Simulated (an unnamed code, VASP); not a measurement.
# CoSi: VASP beside the unnamed code

Wanted: the spread between two codes on one cell, functional and k mesh. Of the first pair: The cell is taken from a series of runs on this material, whose earlier steps may have relaxed, scaled, displaced or heated it; both programs get it as it stands.

Program: the unnamed code. Level of theory: plane waves, with VASP 6.6.1 beside it; PBEsol. Results are calculated unless marked as measured.

**1. Starting point**

Symmetry: P2_13, No. 198, cubic system. The conventional cell has a = 4.386 Å, b = 4.386 Å, c = 4.386 Å, α = 90.00°, β = 90.00°, γ = 90.00°. Si has 7 Co at 2.30 to 2.40 Å nearest. Co has 7 Si at 2.30 to 2.40 Å nearest. Farther neighbours are not listed.

**2. The unnamed code: relaxation of cell and atoms, PBEsol**

The unnamed code runs on its PAW soft_1 files.

The relaxed volume is the usual yardstick between codes: in a stiff, nearly cubic crystal its relative difference is about their pressure difference at one cell divided by the bulk modulus.

The input, input.yaml:

```yaml
crystal:
  lattice:
    - [4.3859411178, 0.0, 0.0]
    - [0.0, 4.3859411178, 0.0]
    - [0.0, 0.0, 4.3859411178]
  atoms:
    - { symbol: Si, position: [0.8433285269, 0.8433285269, 0.8433285269] }
    - { symbol: Si, position: [0.6566714731, 0.1566714731, 0.3433285269] }
    - { symbol: Si, position: [0.3433285269, 0.6566714731, 0.1566714731] }
    - { symbol: Si, position: [0.1566714731, 0.3433285269, 0.6566714731] }
    - { symbol: Co, position: [0.145644453, 0.145644453, 0.145644453] }
    - { symbol: Co, position: [0.354355547, 0.854355547, 0.645644453] }
    - { symbol: Co, position: [0.645644453, 0.354355547, 0.854355547] }
    - { symbol: Co, position: [0.854355547, 0.645644453, 0.354355547] }
kpoints:
  mp_grid: { grid: [8, 8, 8] }
hamiltonian:
  xc: pbesol
  pseudopotentials: { kind: paw, paw: { folder: soft_1 }, xc_functional: pbe }
scf:
  occupations: { method: methfessel_paxton, width: 0.2 }
output:
  forces: true
  stress: true
  eigenvalues: true
relax:
  adjacent_minimum: "off"
  f_tol: 0.001
  max_steps: 60
  cell: { stress_tol: 0.01 }
```

The run is started by

```sh
$ dft run input.yaml --threads 4 --pin off --max-ram 16384MiB --backend cpu --events-out ev --progress --plain --runs-dir out
```

Numbers of over 12 decimals in the logs are rounded to 6 here.

The program printed:

```text
Engine: dft, aarch64-unknown-linux-gnu
Pseudopotentials: kind: paw
Pseudopotential: Si, paw, valence charge 4, recommended cutoff 420 eV (normal), soft_1/Si.paw
Pseudopotential: Co, paw, valence charge 17, recommended cutoff 420 eV (normal), soft_1/Co.paw
Functional definition: PBEsol
  exchange = pbesol_x
  correlation = pbesol_c
Crystal: 8 atoms, lattice volume = 84.370 Å³
Basis set: ecut = 420 eV, 1647 PW (Γ), exchange–correlation on 60×60×60 points (8 copies of the dense FFT grid, shifted against one another)
Bands: 51, of which v1, the nominal top of the filled ones, is band 42 counted from 1 (41 counted from 0)
Symmetry: 12 space group operations
Space group: P213 (ITA 198), of the structure as read, at distance tolerance 4.4e-5 Å
k-points: 45 of 512 (time reversal used)
Non-local potential: Si, projectors of the file, l = 0: 2, l = 1: 2, l = 2: 1
Non-local potential: Co, projectors of the file, l = 0: 3, l = 1: 2, l = 2: 3, l = 3: 1
PAW form: soft (Blöchl's): semilocal exchange-correlation on the pseudo side does not see the compensation charge
PAW frozen core: Si, regenerated for the run's functional, and the local potential with it (the file was generated under x = pbe(κ = 0.804, μ = 0.219515), c = pbe(β = 0.066725))
PAW frozen core: Co, regenerated for the run's functional, and the local potential with it (the file was generated under x = pbe(κ = 0.804, μ = 0.219515), c = pbe(β = 0.066725))
PAW one-centre angular grid: Si, 110 points (default); XC on 64 Gauss nodes
PAW one-centre angular grid: Co, 590 points (default); XC on 64 Gauss nodes
Initial density: superposition of atomic densities (chi_scale 0.1, normalization cell, long waves kept (reshape's long-wave potential 0.00 eV rms))
Initial wavefunctions: pseudopotential atomic-orbital guess
Functional: x = pbesol(κ = 0.804, μ = 0.123457), c = pbesol(β = 0.046)
SCF iter   1: F=—  HF=-22865.152967 eV  |F-HF|=—  |Δ(HF+E_count)|=         —  Δρ=9.63e-2  dr2=8.34e0  ethr=3.10e-3  ⟨swp⟩=6.8  Hψ=8866  notcnv=0  defer=1
preconditioner: auto → Kerker (q_TF=auto, 2.726 Å⁻¹)  [metal: Δε(μ)=0.019 eV  Ē_g=7.131 eV  σ=0.200 eV  W_gap=0.08  n_scr=26 (ndim 8)  ℏωp=29.2 eV  f_vac=0.000  D(μ)=1.73/eV (n_scr^D=6)]
SCF iter   2: F=—  HF=-22864.491785 eV  |F-HF|=—  |Δ(HF+E_count)|=   6.61e-1  S|Δr|=    0.00e0  Δρ=5.00e-2  dr2=2.85e0  ethr=3.10e-3  ⟨swp⟩=2.0  Hψ=2918  notcnv=0  defer=119
SCF iter   3: F=—  HF=-22863.804985 eV  |F-HF|=—  |Δ(HF+E_count)|=   6.87e-1  S|Δr|=    0.00e0  Δρ=1.36e-2  dr2=1.99e-1  ethr=3.10e-3  ⟨swp⟩=2.0  Hψ=3633  notcnv=0  defer=119
SCF iter   4: F=—  HF=-22863.778854 eV  |F-HF|=—  |Δ(HF+E_count)|=   2.61e-2  S|Δr|=    0.00e0  Δρ=6.32e-3  dr2=1.75e-2  ethr=2.37e-4  ⟨swp⟩=2.3  Hψ=3780  notcnv=0  defer=108
SCF iter   5: F=—  HF=-22863.780103 eV  |F-HF|=—  |Δ(HF+E_count)|=   1.25e-3  S|Δr|=    0.00e0  Δρ=1.35e-3  dr2=2.28e-3  ethr=2.09e-5  ⟨swp⟩=1.2  Hψ=2363  notcnv=0  defer=108
SCF iter   6: F=—  HF=-22863.779334 eV  |F-HF|=—  |Δ(HF+E_count)|=   7.69e-4  S|Δr|=    0.00e0  Δρ=3.16e-4  dr2=1.22e-4  ethr=2.72e-6  ⟨swp⟩=2.2  Hψ=2933  notcnv=0  defer=108
SCF iter   7: F=—  HF=-22863.779291 eV  |F-HF|=—  |Δ(HF+E_count)|=   4.26e-5  S|Δr|=    0.00e0  Δρ=4.52e-5  dr2=1.51e-6  ethr=1.45e-7  ⟨swp⟩=2.0  Hψ=3273  notcnv=0  defer=108
SCF iter   8: F=—  HF=-22863.779406 eV  |F-HF|=—  |Δ(HF+E_count)|=   1.15e-4  S|Δr|=    0.00e0  Δρ=1.03e-5  dr2=6.36e-8  ethr=1.19e-10  ⟨swp⟩=10.6  Hψ=12787  notcnv=0
SCF iter   9: F=-22863.779406 eV  HF=-22863.779406 eV  |F-HF|=2.84e-9  |Δ(HF+E_count)|=   2.81e-8  S|Δr|=    0.00e0  Δρ=2.22e-6  dr2=4.37e-9  ethr=7.57e-11  ⟨swp⟩=3.0  Hψ=8289  notcnv=0
SCF 1 converged in 9 iterations: F = -22863.779406 eV  dr2 = 4.37e-9
  greatest PAW one-centre occupation: 1.001 electrons in one spin orbital (limit 2), on the Co atom at site 6 (counted from 0), in its partial waves of l = 1
relax step   1: F+E_penalty+E_count = -22863.77940604 eV  Δ(F+E_penalty+E_count) = +0.000e0 eV  max|allowed force component| = 3.789e-3 eV/Å  Δτ_max = 0.0000 Å  P = -0.032 GPa  Ω = 84.370 Å³  (9 SCF iters, dr2 threshold 1.00e-7 eV, accepted)
[...]
relax step   3: F+E_penalty+E_count = -22863.77941873 eV  Δ(F+E_penalty+E_count) = -5.332e-6 eV  max|allowed force component| = 4.351e-5 eV/Å  Δτ_max = 0.0003 Å  P = -0.000 GPa  Ω = 84.360 Å³  energy of the carried Pulay correction = +5.215e-6 eV  (4 SCF iters, dr2 threshold 5.68e-10 eV, accepted)
[...]
relax step   4: F+E_penalty+E_count = -22863.77941873 eV  Δ(F+E_penalty+E_count) = -2.328e-10 eV  max|allowed force component| = 4.424e-5 eV/Å  Δτ_max = 0.0000 Å  P = -0.001 GPa  Ω = 84.360 Å³  stress off target by 5.00e-4 GPa  SCF on the basis re-selected at this cell (its energy is not comparable with the rows above)  (5 SCF iters)
basis re-selected at this cell: Δ(F+E_penalty+E_count) = -2.328e-10 eV, ΔP = -0.000 GPa vs the last step (what re-selecting the basis moved, of the pressure what is left beyond the Pulay correction that the steps carried, after the strain that the cell walked since its last selection, with what the two solves' SCF thresholds leave and, on support functions, any second-order correction that the steps lacked; it is no  [...]
SCF converged after 5 iterations
Stability not checked: this state was not tested for a lower state beside it, because cold or Methfessel-Paxton smearing, or corrected tetrahedra, fill the levels in a way that the test cannot read (fill_not_monotonic; see scf.lower_state_search)
Free energy (F): -22863.779419 eV
Harris-Foulkes:  -22863.779419 eV  (|F-HF|=0.00e0)
Internal energy: -22863.796851 eV  (E = F + TS)
E sigma→0 (E₀):  -22863.783777 eV
Entropy (-TS):   0.017432 eV (2.179 meV/atom)
Fermi energy:    17.155516 eV
Step filling:    the computed levels leave a gap of 0.0166 eV = 0.1 smearing widths at the electron count; against every level under it full and every level over it empty, smearing changes F+E_penalty+E_count by +5.516 meV and its σ→0 estimate by +1.158 meV
--- Per-component energies (eV) ---
  E_band       = -907.119040
  E_kinetic    = 1373.830873
  E_local      = -13327.674997  (includes V_loc(G=0)·N_el)
  E_nonlocal   = 1847.186238
  E_hartree    = 6071.731274
  E_xc         = -606.750133
  E_vxc        = -686.692349  (∫ρ·V_xc dr)
  E_paw        = -8164.766007  (= ΣΔE_a)
  E_vpaw       = -2257.231541  (= ΣTr[D̂ρ^β])
  E_aug_tail   = 0.000073  (compensation charges beyond the density's cutoff)
  E_ewald      = -10058.234093
  E_core_change = 0.879921  (= ΣΔE_core)
  E_smearing   = 0.017432  (= −TS)
  E_closure    = -0.000000  (closes the sum)
  Σ components = -22863.779419   (vs F -22863.779419, Δ=0.00e0)
--- Forces (eV/Å), atoms counted from 1 ---
  atom   1  Si     0.00004424     0.00004424     0.00004424
  atom   2  Si    -0.00004424    -0.00004424     0.00004424
  atom   3  Si     0.00004424    -0.00004424    -0.00004424
  atom   4  Si    -0.00004424     0.00004424    -0.00004424
  atom   5  Co     0.00001095     0.00001095     0.00001095
  atom   6  Co    -0.00001095    -0.00001095     0.00001095
  atom   7  Co     0.00001095    -0.00001095    -0.00001095
  atom   8  Co    -0.00001095     0.00001095    -0.00001095
  max |Σ_I F_I| component: 1.50e-16 eV/Å
--- Stress (GPa, compression-positive) ---
       -0.000500      -0.000000       0.000000
       -0.000000      -0.000500      -0.000000
        0.000000      -0.000000      -0.000500
  P = ⅓ Tr σ = -0.0005 GPa (-0.005 kbar)
--- Band table (eV; the first three rows and the last of 45) ---
  k-point 0: bands = [... 38 lower, 16.3547, 16.3547, 17.1646, 17.1646, 17.1646, 19.8208, 19.8208, 19.8208, ... 5 higher]
  k-point 1: bands = [... 38 lower, 16.3597, 16.3856, 16.9699, 17.1152, 17.4736, 19.3173, 19.4384, 19.7161, ... 5 higher]
  k-point 2: bands = [... 38 lower, 16.3792, 16.4776, 16.8394, 16.9754, 17.9293, 18.9395, 18.9673, 19.1934, ... 5 higher]
  k-point 44: bands = [... 38 lower, 15.8829, 15.8829, 16.9354, 16.9354, 16.9354, 16.9354, 22.7658, 22.7658, ... 5 higher]
--- Relaxed structure (3 steps of the walk, 3 accepted, 1 SCFs on fresh bases) ---
  F+E_penalty+E_count = -22863.77941873 eV   max|allowed force component| = 4.424e-5 eV/Å   (the final SCF, on the basis selected at the relaxed cell)
  cell:  # Å, volume = 84.3595 Å³
    - [4.385758, 0, 0]
    - [0, 4.385758, 0]
    - [0, 0, 4.385758]
  atoms:
    - { symbol: Si, position: [0.843271, 0.843271, 0.843271] }
    - { symbol: Si, position: [0.656729, 0.156729, 0.343271] }
    - { symbol: Si, position: [0.343271, 0.656729, 0.156729] }
    - { symbol: Si, position: [0.156729, 0.343271, 0.656729] }
    - { symbol: Co, position: [0.145671, 0.145671, 0.145671] }
    - { symbol: Co, position: [0.354329, 0.854329, 0.645671] }
    - { symbol: Co, position: [0.645671, 0.354329, 0.854329] }
    - { symbol: Co, position: [0.854329, 0.645671, 0.354329] }
```

Run time: 22 s. Hardware: 4 threads of Arm Neoverse V1, shared host; peak memory 0.48 GiB.

(Part 1 of 3 ends here.)

[Lines on the potential files, build, host, timing and source positions are cut from VASP's logs without a mark.]

[Logs are printed without paths, hosts, clocks, repeated set-up lines and the standing remarks that a program may print on its own settings, such as how far it seeks lower states.]

[Hosts, paths, dates, database ids (printed as entryN), source tags and the programs' standing remarks are cut or masked in the printed files.]

[VASP runs that did not converge can be left out without a line of their own.]
